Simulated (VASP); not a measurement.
# YbB2 (P6/mmm) in VASP: further runs

The runs below take YbB2 through single point, with PBE.

Everything below comes from runs of VASP 6.6.1. Logs are shortened: lines on timing, memory, paths and dates and some standing lists are left out, and cuts for length are marked.

**1. The crystal as given**

It takes space group P6/mmm (No. 191, hexagonal). The conventional cell has a = 3.250 Å, b = 3.250 Å, c = 3.732 Å, α = 90.00°, β = 90.00°, γ = 120.00°. Yb (site symmetry 6/mmm) has 12 B at 2.65 Å as nearest neighbours. B (site symmetry -6m2) is surrounded by 3 B at 1.88 Å.

**2. Single point, PBE**

Input file INCAR:

```
PREC = Accurate ; ENCUT = 520
EDIFF = 1E-6 ; ISMEAR = 1
SIGMA = 0.3 ; LREAL = False
LASPH = True ; NELM = 100
ALGO = Normal ; ISIF = 2
LWAVE = False ; LCHARG = False
GGA = PE ; NBANDS = 22
```

Input file KPOINTS:

```
regular mesh
0
Gamma
  10 10 7
```

Input file POSCAR:

```
YbB2
1.0
    3.2503000000      0.0000000000      0.0000000000
   -1.6251500000      2.8148420000      0.0000000000
    0.0000000000      0.0000000000      3.7315000000
Yb B
1 2
Direct
    0.0000000000      0.0000000000      0.0000000000
    0.3333333333      0.6666666667      0.5000000000
    0.6666666667      0.3333333333      0.5000000000
```

Potentials or basis: VASP PAW PBE potentials, release 64 (Yb, B).

The run is started by

```sh
> cat potpaw_PBE.64/Yb/POTCAR potpaw_PBE.64/B/POTCAR > POTCAR
> mpirun -np 1 vasp_std > vasp.out
```

OUTCAR:

```text
PREC = Accurate
   ENCUT = 520
   EDIFF = 1E-6
   ISMEAR = 1
   LREAL = False
   LASPH = True
   NELM = 100
   ISIF = 2
   GGA = PE

 ion  position               nearest neighbor table
   1  0.000  0.000  0.000-   2 2.65   2 2.65   3 2.65   3 2.65   2 2.65   3 2.65   2 2.65   3 2.65
                             3 2.65   3 2.65   2 2.65   2 2.65
   2  0.333  0.667  0.500-   3 1.88   3 1.88   3 1.88   1 2.65   1 2.65   1 2.65   1 2.65   1 2.65
                             1 2.65
   3  0.667  0.333  0.500-   2 1.88   2 1.88   2 1.88   1 2.65   1 2.65   1 2.65   1 2.65   1 2.65
                             1 2.65

  LATTYP: Found a hexagonal cell.
 ALAT       =     3.2503000000
 C/A-ratio  =     1.1480478725

  Lattice vectors:

 A1 = (   3.2503000000,   0.0000000000,   0.0000000000)
 A2 = (  -1.6251500000,   2.8148420000,   0.0000000000)
 A3 = (   0.0000000000,   0.0000000000,   3.7315000000)

Analysis of symmetry for initial positions (statically):
=====================================================================
 Subroutine PRICEL returns:
 Original cell was already a primitive cell.

 Routine SETGRP: Setting up the symmetry group for a
 hexagonal supercell.

 Subroutine GETGRP returns: Found 24 space group operations
 (whereof 24 operations were pure point group operations)
 out of a pool of 24 trial point group operations.

The static configuration has the point symmetry D_6h.

Analysis of symmetry for dynamics (positions and initial velocities):
=====================================================================
 Subroutine PRICEL returns:
 Original cell was already a primitive cell.

 Routine SETGRP: Setting up the symmetry group for a
 hexagonal supercell.

 Subroutine GETGRP returns: Found 24 space group operations
 (whereof 24 operations were pure point group operations)
 out of a pool of 24 trial point group operations.

The dynamic configuration has the point symmetry D_6h.

 Subroutine INISYM returns: Found 24 space group operations
 (whereof 24 operations are pure point group operations),
 and found     1 'primitive' translations

----------------------------------------------------------------------------------------

                                     Primitive cell

  volume of cell :      34.1398

  direct lattice vectors                    reciprocal lattice vectors
     3.250300000  0.000000000  0.000000000     0.307663908  0.177629863  0.000000000
    -1.625150000  2.814842000  0.000000000     0.000000000  0.355259727  0.000000000
     0.000000000  0.000000000  3.731500000     0.000000000  0.000000000  0.267988744

  length of vectors
     3.250300000  3.250299680  3.731500000     0.355259692  0.355259727  0.267988744

  position of ions in fractional coordinates (direct lattice)
     0.000000000  0.000000000  0.000000000
     0.333333333  0.666666667  0.500000000
     0.666666667  0.333333333  0.500000000

  ion indices of the primitive-cell ions
   primitive index   ion index
                 1           1
                 2           2
                 3           3

----------------------------------------------------------------------------------------

 KPOINTS: regular mesh

Automatic generation of k-mesh.
 Grid dimensions read from file:
 generate k-points for:   10   10    7

 Generating k-lattice:

  Cartesian coordinates                     Fractional coordinates (reciprocal lattice)
     0.030766391  0.017762986  0.000000000     0.100000000  0.000000000  0.000000000
     0.000000000  0.035525973  0.000000000     0.000000000  0.100000000  0.000000000
     0.000000000  0.000000000  0.038284106     0.000000000  0.000000000  0.142857143

  Length of vectors
     0.035525969  0.035525973  0.038284106

  Shift w.r.t. Gamma in fractional coordinates (k-lattice)
     0.000000000  0.000000000  0.000000000

 Subroutine IBZKPT returns following result:
 ===========================================

 Found     56 irreducible k-points:

 Following reciprocal coordinates:
            Coordinates               Weight
  0.000000  0.000000  0.000000      1.000000
  0.100000  0.000000  0.000000      6.000000
  0.200000  0.000000  0.000000      6.000000
  0.300000  0.000000  0.000000      6.000000
  0.400000  0.000000  0.000000      6.000000
  0.500000  0.000000  0.000000      3.000000
[... 16 lines left out ...]
  0.300000  0.100000  0.142857     24.000000
  0.400000  0.100000  0.142857     24.000000
 [... further k-points ...]
   k-points           NKPTS =     56   k-points in BZ     NKDIM =     56   number of bands    NBANDS=     22
   number of dos      NEDOS =    301   number of ions     NIONS =      3
   total plane-waves  NPLWV =  16128
   dimension x,y,z NGX =    24 NGY =   24 NGZ =   28
   dimension x,y,z NGXF=    48 NGYF=   48 NGZF=   56
   ions per type =               1   2
   NGX,Y,Z   is equivalent  to a cutoff of  12.28, 12.28, 12.47 a.u.
   NGXF,Y,Z  is equivalent  to a cutoff of  24.55, 24.55, 24.95 a.u.
 SYSTEM =  unknown system
   PREC   = accura    normal or accurate (medium, high low for compatibility)
   ISTART =      0    job   : 0-new  1-cont  2-samecut
   ICHARG =      2    charge: 1-file 2-atom 10-const
   ISPIN  =      1    spin polarized calculation?
   LNONCOLLINEAR =      F non collinear calculations
   LSORBIT =      F    spin-orbit coupling
   LASPH  =      T    aspherical Exc in radial PAW
   ENCUT  =  520.0 eV  38.22 Ry    6.18 a.u.   6.04  6.04  6.94*2*pi/ulx,y,z
   NELM   =    100;   NELMIN=  2; NELMDL= -5     # of ELM steps
   EDIFF  = 0.1E-05   stopping-criterion for ELM
   LREAL  =      F    real-space projection
   EDIFFG = 0.1E-04   stopping-criterion for IOM
   NSW    =      0    number of steps for IOM
   IBRION =     -1    ionic relax: 0-MD 1-quasi-New 2-CG
   NFREE  =      0    steps in history (QN), initial steepest desc. (CG)
   ISIF   =      2    stress and relaxation
   ISYM   =      2    0-nonsym 1-usesym 2-fastsym
   POTIM  = 0.5000    time-step for ionic-motion
   TEBEG  =    0.0;   TEEND  =   0.0 temperature during run
   PSTRESS=    0.0 pullay stress
   NELECT =      30.0000    total number of electrons
   NUPDOWN=      -1.0000    fix difference up-down
   EMIN   =  10.00;   EMAX   =-10.00  energy-range for DOS
   EFERMI =   0.00;   METHOD = LEGACY
   ISMEAR =     1;   SIGMA  =   0.30  broadening in eV -4-tet -1-fermi 0-gaus
   EFERMI_NEDOS =   21; number of points for ismear=-14 and -15
   IALGO  =     38    algorithm
   IMIX   =      4    mixing-type and parameters
     AMIX     =   0.40;   BMIX     =  1.00
     AMIX_MAG =   1.60;   BMIX_MAG =  1.00
  volume/ion in A,a.u.               =      11.38        76.80
  Fermi-wavevector in a.u.,A,eV,Ry     =   1.568056  2.963196 33.454006  2.458800
  Thomas-Fermi vector in A             =   2.670144
   LORBIT       =      0    0 simple, 1 ext, 2 COOP (PROOUT), +10 PAW based schemes
   GGA     = PE    functional components
   LHFCALC =     F    Hartree Fock is set to
   AEXX    =    0.0000 exact exchange contribution
   IVDW    =     0    specifies the selected vdW correction
   LEPSILON=     F    determine dielectric tensor
   LRPA    =     F    only Hartree local field effects (RPA)
 non-spin polarized calculation
 Methfessel and Paxton  Order N= 1 SIGMA  =   0.30
  energy-cutoff  :      520.00
  volume of cell :       34.14
 maximum number of plane-waves:       942
   NGX = 13   NGY = 13   NGZ = 13

 number of electron      30.0000000 magnetization

 Free energy of the ion-electron system (eV)
  ---------------------------------------------------
  ext. energy  EPLUGINS =         0.00000000
  ---------------------------------------------------
  free energy    TOTEN  =       -18.04621926 eV

  energy without entropy =      -18.16680709  energy(sigma->0) =      -18.08641520

 E-fermi :   4.0681     XC(G=0): -12.3094

 val. band max:        4.0639827142   @ k =   0.2000   0.0000   0.2857
 cond. band min:       4.0715441182   @ k =   0.5000   0.0000   0.1429
 fundamental gap:      0.0075614040
 Fermi energy:         4.0680943522

 k-point     1 :       0.0000    0.0000    0.0000
  band No.  band energies     occupation
      1     -46.7095      2.00000
      2     -18.9395      2.00000
      3     -18.5475      2.00000
      4     -18.5475      2.00000
      5      -7.0382      2.00000
      6       2.5985      2.00000
[... 14 lines left out ...]
     21      10.9350      0.00000
     22      11.5764      0.00000

 k-point     2 :       0.1000    0.0000    0.0000
  band No.  band energies     occupation
      1     -46.7034      2.00000
      2     -18.9220      2.00000
      3     -18.6482      2.00000
      4     -18.5687      2.00000
      5      -6.8343      2.00000
      6       2.5536      2.00000
[... 14 lines left out ...]
     21      11.4126      0.00000
     22      11.6219      0.00000

 k-point     3 :       0.2000    0.0000    0.0000
  band No.  band energies     occupation
      1     -46.6873      2.00000
      2     -18.9016      2.00000
      3     -18.8757      2.00000
      4     -18.6236      2.00000
      5      -6.2584      2.00000
      6       1.4050      2.00000
[... 14 lines left out ...]
     21      11.4956      0.00000
     22      13.1122      0.00000

 k-point     4 :       0.3000    0.0000    0.0000
  band No.  band energies     occupation
      1     -46.6673      2.00000
      2     -19.1971      2.00000
      3     -18.8178      2.00000
      4     -18.6907      2.00000
      5      -5.3873      2.00000
      6      -0.1098      2.00000
[... 14 lines left out ...]
     21      11.4066      0.00000
     22      14.6660      0.00000

 k-point     5 :       0.4000    0.0000    0.0000
  band No.  band energies     occupation
      1     -46.6511      2.00000
      2     -19.4238      2.00000
      3     -18.7705      2.00000
      4     -18.7441      2.00000
      5      -4.2924      2.00000
      6      -1.6068      2.00000
[... 417 lines left out ...]
 k-point    22 :       0.2000    0.1000    0.1429
  band No.  band energies     occupation
      1     -46.6731      2.00000
      2     -19.0669      2.00000
      3     -18.8901      2.00000
      4     -18.6883      2.00000
      5      -5.5305      2.00000
      6       0.5867      2.00000
[... 14 lines left out ...]
     21      12.6898      0.00000
     22      13.0249      0.00000

 k-point    23 :       0.3000    0.1000    0.1429
  band No.  band energies     occupation
      1     -46.6550      2.00000
      2     -19.3066      2.00000
      3     -18.8340      2.00000
      4     -18.7662      2.00000
      5      -4.6234      2.00000
      6      -0.8564      2.00000
[... 14 lines left out ...]
     21      13.4119      0.00000
     22      13.9568      0.00000

 k-point    24 :       0.4000    0.1000    0.1429
  band No.  band energies     occupation
      1     -46.6438      2.00000
      2     -19.4494      2.00000
      3     -18.8143      2.00000
      4     -18.7981      2.00000
      5      -3.5383      2.00000
      6      -2.2296      2.00000
[... 14 lines left out ...]
     21      13.7435      0.00000
     22      14.4561      0.00000

 [... further k-points ...]
[... 5 lines left out ...]
  --------------------------------------------------------------------------------------
  -------------------------------------------------------------------------------------
  Total       -0.2606878     -0.2606877      1.6383027      0.0000000      0.0000000      0.0000000
  in kB      -12.2340539    -12.2340507     76.8853872      0.0000000      0.0000000      0.0000000
  external PRESSURE =      17.4724275 kB  Pullay stress =       0.0000000 kB

 VOLUME and BASIS-vectors are now :
 -----------------------------------------------------------------------------
  energy-cutoff  :      520.00
  volume of cell :       34.14
      direct lattice vectors                 reciprocal lattice vectors
     3.250300000  0.000000000  0.000000000     0.307663908  0.177629863  0.000000000
    -1.625150000  2.814842000  0.000000000     0.000000000  0.355259727  0.000000000
     0.000000000  0.000000000  3.731500000     0.000000000  0.000000000  0.267988744

 POSITION                                       TOTAL-FORCE (eV/Angst)
 -----------------------------------------------------------------------------------
      0.00000      0.00000      0.00000        -0.000000      0.000000     -0.000000
     -0.00000      1.87656      1.86575        -0.000000      0.000000     -0.000000
      1.62515      0.93828      1.86575         0.000000     -0.000000      0.000000
 -----------------------------------------------------------------------------------
    total drift:                               -0.000000      0.000000     -0.000000

  FREE ENERGIE OF THE ION-ELECTRON SYSTEM (eV)
  ---------------------------------------------------
  free  energy   TOTEN  =       -18.0462192618 eV

  energy  without entropy=      -18.1668070895  energy(sigma->0) =      -18.08641520
```

Wall time 2 min (1 thread of Intel Xeon Platinum 8259CL at 2.50GHz (Skylake/Cascade Lake), shared host); peak memory 0.19 GiB.

Results:

```yaml
Free_energy: -18.0462 eV
Pressure: 1.7 GPa
Band_gap_on_the_k_mesh: none (metal or under the smearing width)
```

Stress tensor (GPa, compression positive):
```
-1.22  0.00  0.00
 0.00 -1.22  0.00
 0.00  0.00  7.69
```

Levels at points of the mesh, in eV from the Fermi level:
| k point | band 13 | band 14 | band 15 | band 16 | band 17 | band 18 |
| --- | --- | --- | --- | --- | --- | --- |
| (0.00, 0.00, 0.00) | -0.36 | -0.25 | -0.17 | 0.19 | 6.15 | 6.67 |
| (0.50, 0.00, 0.00) | -0.27 | -0.24 | 0.08 | 0.10 | 3.72 | 5.95 |

Caveat: without U or exact exchange the f levels are misplaced, which can close gaps and shift moments and volumes.

**3. Single point, PBE**

Input file INCAR:

```
SYSTEM = YbB2
  ALGO = Normal
  EDIFF = 1E-7
  ENCUT = 520
  GGA = PE
  ISIF = 2
  ISMEAR = 1
  LASPH = .TRUE.
  LCHARG = .TRUE.
  LELF = .TRUE.
  LREAL = .FALSE.
  LVHAR = .TRUE.
  LWAVE = .FALSE.
  NBANDS = 22
  NELM = 100
  PREC = Accurate
  SIGMA = 0.05
```

Input file KPOINTS:

```
k-points
0
G
  10 10 7
  0 0 0
```

POSCAR is that of step 2.

Potentials or basis: VASP PAW PBE potentials, release 64 (Yb, B).

The run is started by

```sh
> cat potpaw_PBE.64/Yb/POTCAR potpaw_PBE.64/B/POTCAR > POTCAR
> mpirun -np 1 vasp_std > vasp.out
```

It took 1.8 min on 1 thread of Intel Xeon Platinum 8259CL at 2.50GHz (Skylake/Cascade Lake), shared host; peak memory 0.19 GiB.

It converged, with:

```
Free energy            : -18.0986 eV
Pressure               : 2.5 GPa
Band gap on the k mesh : none (metal or under the smearing width)
```

Stress tensor (GPa, compression positive):
```
-0.27  0.00  0.00
 0.00 -0.27  0.00
 0.00  0.00  7.95
```

Levels at points of the mesh, in eV from the Fermi level:
```csv
k point,band 13,band 14,band 15,band 16,band 17,band 18
"(0.00, 0.00, 0.00)",-0.37,-0.29,-0.15,0.19,6.19,6.71
"(0.50, 0.00, 0.00)",-0.30,-0.25,0.10,0.10,3.75,5.97
```

Caveat: without U or exact exchange the f levels are misplaced, which can close gaps and shift moments and volumes. The run has no spin-orbit coupling, so splittings on Yb are missing.
